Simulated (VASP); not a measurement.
# MgCd3 (Imm2) in VASP: single point with PBEsol

Aim: the single point of MgCd3 with PBEsol.

Everything below comes from runs of VASP 6.6.1. Logs are shortened: lines on timing, memory, paths and dates and some standing lists are left out, and cuts for length are marked.

### Step 1. The cell of the first run

Symmetry: Imm2, No. 44, orthorhombic system. Conventional cell: a = 4.986 Å, b = 5.186 Å, c = 7.041 Å, α = 90.00°, β = 90.00°, γ = 90.00°. Within 3.9 Å of Mg (site symmetry mm2) lie 14 Cd at 2.82 to 3.83 Å. Cd (site symmetry mm2) has 8 Cd at 2.87 to 3.33 Å and 6 Mg at 3.21 to 3.83 Å within 3.9 Å. Cd (site symmetry mm2) has 4 Mg at 2.82 to 3.46 Å and 9 Cd at 2.87 to 3.64 Å within 3.7 Å. Cd (site symmetry mm2) has 9 Cd at 2.93 to 3.64 Å and 4 Mg at 3.00 to 3.18 Å within 3.9 Å.

### Step 2. Single point, PBEsol (strained and its atoms moved)

INCAR reads:

```
SYSTEM = MgCd3
PREC = Accurate
ENCUT = 520
EDIFF = 1E-6
ISMEAR = 0
SIGMA = 0.1
LREAL = .False.
LASPH = .True.
NELM = 60
ALGO = Fast
ISIF = 2
LWAVE = .False.
LCHARG = .False.
GGA = PS
NBANDS = 27
```

KPOINTS reads:

```
Automatic mesh
0
Gamma
  10 10 10
  0 0 0
```

POSCAR reads:

```
MgCd3
1.0
   -0.0708065000      3.5205699865      3.5965453610
    3.5257388610      0.0000000000      3.5257388610
    3.5965453610      3.5205699865     -0.0708065000
Mg Cd
1 3
Direct
    0.5367215780      0.4632784220      0.5367215780
   -0.0071935878      0.0071935878     -0.0071935878
    0.1955478257      0.3044521743      0.1955478257
    0.7749241841      0.7250758159      0.7749241841
```

Potentials or basis: VASP PAW PBE potentials, release 64 (Mg, Cd).

Run with:

```console
$ cat potpaw_PBE.64/Mg/POTCAR potpaw_PBE.64/Cd/POTCAR > POTCAR
$ mpirun -np 1 vasp_std > vasp.out
```

OUTCAR:

```text
SYSTEM = MgCd3
   PREC = Accurate
   ENCUT = 520
   EDIFF = 1E-6
   ISMEAR = 0
   LREAL = .False.
   LASPH = .True.
   NELM = 60
   ISIF = 2
   GGA = PS

 ion  position               nearest neighbor table
   1  0.537  0.463  0.537-   3 2.82   3 2.82   4 3.00   4 3.00   4 3.18   4 3.18   2 3.21   3 3.46
                             3 3.46   2 3.61   2 3.61   2 3.61   2 3.61
   2  0.993  0.007  0.993-   3 2.87   3 2.87   4 2.93   4 2.93   1 3.21   4 3.27   4 3.27   3 3.33
                             3 3.33   1 3.61   1 3.61   1 3.61   1 3.61
   3  0.196  0.304  0.196-   1 2.82   1 2.82   2 2.87   2 2.87   4 2.96   2 3.33   2 3.33   1 3.46
                             1 3.46   4 3.64   4 3.64   4 3.64   4 3.64
   4  0.775  0.725  0.775-   2 2.93   2 2.93   3 2.96   1 3.00   1 3.00   1 3.18   1 3.18   2 3.27
                             2 3.27   3 3.64   3 3.64   3 3.64   3 3.64

  LATTYP: Found a body centered orthorhombic cell.
 ALAT       =     4.9861477146
 B/A-ratio  =     1.0401654818
 C/A-ratio  =     1.4121402686

  Lattice vectors:

 A1 = (   3.5965453610,  -3.5205699865,  -0.0708065000)
 A2 = (  -3.5965453610,  -3.5205699865,   0.0708065000)
 A3 = (   0.0708065000,   3.5205699865,  -3.5965453610)

Analysis of symmetry for initial positions (statically):
=====================================================================
 Subroutine PRICEL returns:
 Original cell was already a primitive cell.

 Routine SETGRP: Setting up the symmetry group for a
 body centered orthorhombic supercell.

 Subroutine GETGRP returns: Found  4 space group operations
 (whereof  4 operations were pure point group operations)
 out of a pool of  8 trial point group operations.

The static configuration has the point symmetry C_2v.

Analysis of symmetry for dynamics (positions and initial velocities):
=====================================================================
 Subroutine PRICEL returns:
 Original cell was already a primitive cell.

 Routine SETGRP: Setting up the symmetry group for a
 body centered orthorhombic supercell.

 Subroutine GETGRP returns: Found  4 space group operations
 (whereof  4 operations were pure point group operations)
 out of a pool of  8 trial point group operations.

The dynamic configuration has the point symmetry C_2v.

 Subroutine INISYM returns: Found  4 space group operations
 (whereof  4 operations are pure point group operations),
 and found     1 'primitive' translations

----------------------------------------------------------------------------------------

                                     Primitive cell

  volume of cell :      91.0428

  direct lattice vectors                    reciprocal lattice vectors
    -0.070806500  3.520569986  3.596545361    -0.136338159  0.142022457  0.136338159
     3.525738861  0.000000000  3.525738861     0.141814247 -0.142022457  0.141814247
     3.596545361  3.520569986 -0.070806500     0.136338159  0.142022457 -0.136338159

  length of vectors
     5.033345321  4.986147715  5.033345321     0.239471429  0.245749749  0.239471429

  position of ions in fractional coordinates (direct lattice)
     0.536721578  0.463278422  0.536721578
     0.992806412  0.007193588  0.992806412
     0.195547826  0.304452174  0.195547826
     0.774924184  0.725075816  0.774924184

  ion indices of the primitive-cell ions
   primitive index   ion index
                 1           1
                 2           2
                 3           3
                 4           4

----------------------------------------------------------------------------------------

 KPOINTS: Automatic mesh

Automatic generation of k-mesh.
 Grid dimensions read from file:
 generate k-points for:   10   10   10

 Generating k-lattice:

  Cartesian coordinates                     Fractional coordinates (reciprocal lattice)
    -0.013633816  0.014202246  0.013633816     0.100000000  0.000000000  0.000000000
     0.014181425 -0.014202246  0.014181425     0.000000000  0.100000000 -0.000000000
     0.013633816  0.014202246 -0.013633816     0.000000000  0.000000000  0.100000000

  Length of vectors
     0.023947143  0.024574975  0.023947143

  Shift w.r.t. Gamma in fractional coordinates (k-lattice)
     0.000000000  0.000000000  0.000000000

 Subroutine IBZKPT returns following result:
 ===========================================

 Found    171 irreducible k-points:

 Following reciprocal coordinates:
            Coordinates               Weight
  0.000000  0.000000  0.000000      1.000000
  0.100000  0.000000  0.000000      4.000000
  0.200000  0.000000  0.000000      4.000000
  0.300000  0.000000  0.000000      4.000000
  0.400000  0.000000  0.000000      4.000000
  0.500000  0.000000  0.000000      2.000000
[... 16 lines left out ...]
 -0.400000  0.200000 -0.000000      8.000000
 -0.300000  0.200000 -0.000000      8.000000
 [... further k-points ...]
   k-points           NKPTS =    171   k-points in BZ     NKDIM =    171   number of bands    NBANDS=     27
   number of dos      NEDOS =    301   number of ions     NIONS =      4
   total plane-waves  NPLWV =  64000
   dimension x,y,z NGX =    40 NGY =   40 NGZ =   40
   dimension x,y,z NGXF=    80 NGYF=   80 NGZF=   80
   ions per type =               1   3
   NGX,Y,Z   is equivalent  to a cutoff of  13.21, 13.34, 13.21 a.u.
   NGXF,Y,Z  is equivalent  to a cutoff of  26.42, 26.67, 26.42 a.u.
 SYSTEM =  MgCd3
   PREC   = accura    normal or accurate (medium, high low for compatibility)
   ISTART =      0    job   : 0-new  1-cont  2-samecut
   ICHARG =      2    charge: 1-file 2-atom 10-const
   ISPIN  =      1    spin polarized calculation?
   LNONCOLLINEAR =      F non collinear calculations
   LSORBIT =      F    spin-orbit coupling
   LASPH  =      T    aspherical Exc in radial PAW
   ENCUT  =  520.0 eV  38.22 Ry    6.18 a.u.   9.36  9.27  9.36*2*pi/ulx,y,z
   NELM   =     60;   NELMIN=  2; NELMDL= -5     # of ELM steps
   EDIFF  = 0.1E-05   stopping-criterion for ELM
   LREAL  =      F    real-space projection
   EDIFFG = 0.1E-04   stopping-criterion for IOM
   NSW    =      0    number of steps for IOM
   IBRION =     -1    ionic relax: 0-MD 1-quasi-New 2-CG
   NFREE  =      0    steps in history (QN), initial steepest desc. (CG)
   ISIF   =      2    stress and relaxation
   ISYM   =      2    0-nonsym 1-usesym 2-fastsym
   POTIM  = 0.5000    time-step for ionic-motion
   TEBEG  =    0.0;   TEEND  =   0.0 temperature during run
   PSTRESS=    0.0 pullay stress
   NELECT =      38.0000    total number of electrons
   NUPDOWN=      -1.0000    fix difference up-down
   EMIN   =  10.00;   EMAX   =-10.00  energy-range for DOS
   EFERMI =   0.00;   METHOD = LEGACY
   ISMEAR =     0;   SIGMA  =   0.10  broadening in eV -4-tet -1-fermi 0-gaus
   EFERMI_NEDOS =   21; number of points for ismear=-14 and -15
   IALGO  =     68    algorithm
   IMIX   =      4    mixing-type and parameters
     AMIX     =   0.40;   BMIX     =  1.00
     AMIX_MAG =   1.60;   BMIX_MAG =  1.00
  volume/ion in A,a.u.               =      22.76       153.60
  Fermi-wavevector in a.u.,A,eV,Ry     =   1.223453  2.311992 20.365723  1.496838
  Thomas-Fermi vector in A             =   2.358564
   LORBIT       =      0    0 simple, 1 ext, 2 COOP (PROOUT), +10 PAW based schemes
   GGA     = PS    functional components
   LHFCALC =     F    Hartree Fock is set to
   AEXX    =    0.0000 exact exchange contribution
   IVDW    =     0    specifies the selected vdW correction
   LEPSILON=     F    determine dielectric tensor
   LRPA    =     F    only Hartree local field effects (RPA)
 non-spin polarized calculation
 RMM-DIIS sequential band-by-band and
 Gauss-broadening in eV      SIGMA  =   0.10
  energy-cutoff  :      520.00
  volume of cell :       91.04
 maximum number of plane-waves:      2489
 NGX is ok and might be reduce to    40
   NGX = 19   NGY = 19   NGZ = 19

 number of electron      37.9999999 magnetization

 Free energy of the ion-electron system (eV)
  ---------------------------------------------------
  ext. energy  EPLUGINS =         0.00000000
  ---------------------------------------------------
  free energy    TOTEN  =        -5.06312232 eV

  energy without entropy =       -5.05574591  energy(sigma->0) =       -5.05943411

 E-fermi :   2.5393     XC(G=0): -10.3119

 val. band max:        2.5333873311   @ k =   0.2000   0.3000  -0.0000
 cond. band min:       2.5516163011   @ k =   0.4000   0.1000   0.0000
 fundamental gap:      0.0182289699
 Fermi energy:         2.5392744932

 k-point     1 :       0.0000    0.0000    0.0000
  band No.  band energies     occupation
      1      -7.0111      2.00000
      2      -6.8970      2.00000
      3      -6.7693      2.00000
      4      -6.6958      2.00000
      5      -6.6837      2.00000
      6      -6.6782      2.00000
[... 19 lines left out ...]
     26       6.2543      0.00000
     27       6.7693      0.00000

 k-point     2 :       0.1000    0.0000    0.0000
  band No.  band energies     occupation
      1      -7.0027      2.00000
      2      -6.8868      2.00000
      3      -6.7750      2.00000
      4      -6.7099      2.00000
      5      -6.6911      2.00000
      6      -6.6551      2.00000
[... 19 lines left out ...]
     26       6.2521      0.00000
     27       6.4252      0.00000

 k-point     3 :       0.2000    0.0000    0.0000
  band No.  band energies     occupation
      1      -6.9817      2.00000
      2      -6.8561      2.00000
      3      -6.7821      2.00000
      4      -6.7240      2.00000
      5      -6.7018      2.00000
      6      -6.6190      2.00000
[... 594 lines left out ...]
      1      -7.0028      2.00000
      2      -6.8640      2.00000
      3      -6.7662      2.00000
      4      -6.7224      2.00000
      5      -6.6516      2.00000
      6      -6.5546      2.00000
[... 19 lines left out ...]
     26       8.2984      0.00000
     27      11.2103      0.00000

 k-point    24 :      -0.3000    0.2000   -0.0000
  band No.  band energies     occupation
      1      -7.0043      2.00000
      2      -6.8678      2.00000
      3      -6.7741      2.00000
      4      -6.7262      2.00000
      5      -6.6749      2.00000
      6      -6.5904      2.00000
[... 19 lines left out ...]
     26       9.0023      0.00000
     27      10.2699      0.00000

 [... further k-points ...]

------------------------ aborting loop because EDIFF is reached ----------------------------------------

  FORCE on cell =-STRESS in cart. coord.  units (eV):
  Direction    XX          YY          ZZ          XY          YZ          ZX
  --------------------------------------------------------------------------------------
  -------------------------------------------------------------------------------------
  Total       -0.7240121     -0.7240727     -0.7240121      0.0000000      0.0000000      0.1569818
  in kB      -12.7412109    -12.7422768    -12.7412109      0.0000000      0.0000000      2.7625750
  external PRESSURE =     -12.7415662 kB  Pullay stress =       0.0000000 kB

 VOLUME and BASIS-vectors are now :
 -----------------------------------------------------------------------------
  energy-cutoff  :      520.00
  volume of cell :       91.04
      direct lattice vectors                 reciprocal lattice vectors
    -0.070806500  3.520569986  3.596545361    -0.136338159  0.142022457  0.136338159
     3.525738861  0.000000000  3.525738861     0.141814247 -0.142022457  0.141814247
     3.596545361  3.520569986 -0.070806500     0.136338159  0.142022457 -0.136338159

 POSITION                                       TOTAL-FORCE (eV/Angst)
 -----------------------------------------------------------------------------------
      3.52574      3.77913      3.52574        -0.000000     -0.533537     -0.000000
      3.52574      6.99049      3.52574         0.000000     -0.029315      0.000000
      1.76287      1.37688      1.76287         0.000000      0.980314      0.000000
      5.28861      5.45635      5.28861         0.000000     -0.417461      0.000000
 -----------------------------------------------------------------------------------
    total drift:                                0.000000      0.002915      0.000000

  FREE ENERGIE OF THE ION-ELECTRON SYSTEM (eV)
  ---------------------------------------------------
  free  energy   TOTEN  =        -5.0631223183 eV

  energy  without entropy=       -5.0557459099  energy(sigma->0) =       -5.05943411
```

It took 2.5 min on 1 thread of Intel Xeon 6975P-C (Granite Rapids), shared host; peak memory 0.51 GiB.

Results:

* Free energy: -5.0631 eV
* Pressure: -1.3 GPa
* Largest force: 0.980 eV/Å
* Band gap on the k mesh: zero (bands 19 and 20 overlap by 3.06 eV)

Forces on the atoms (eV/Å):
```
Mg   0.000 -0.534  0.000
Cd   0.000 -0.029  0.000
Cd   0.000  0.980  0.000
Cd   0.000 -0.417  0.000
```

Caveat: the cell differs from its parent crystal (strained and its atoms moved); the PAW data sets were made with another functional, which shifts forces and pressure a little.
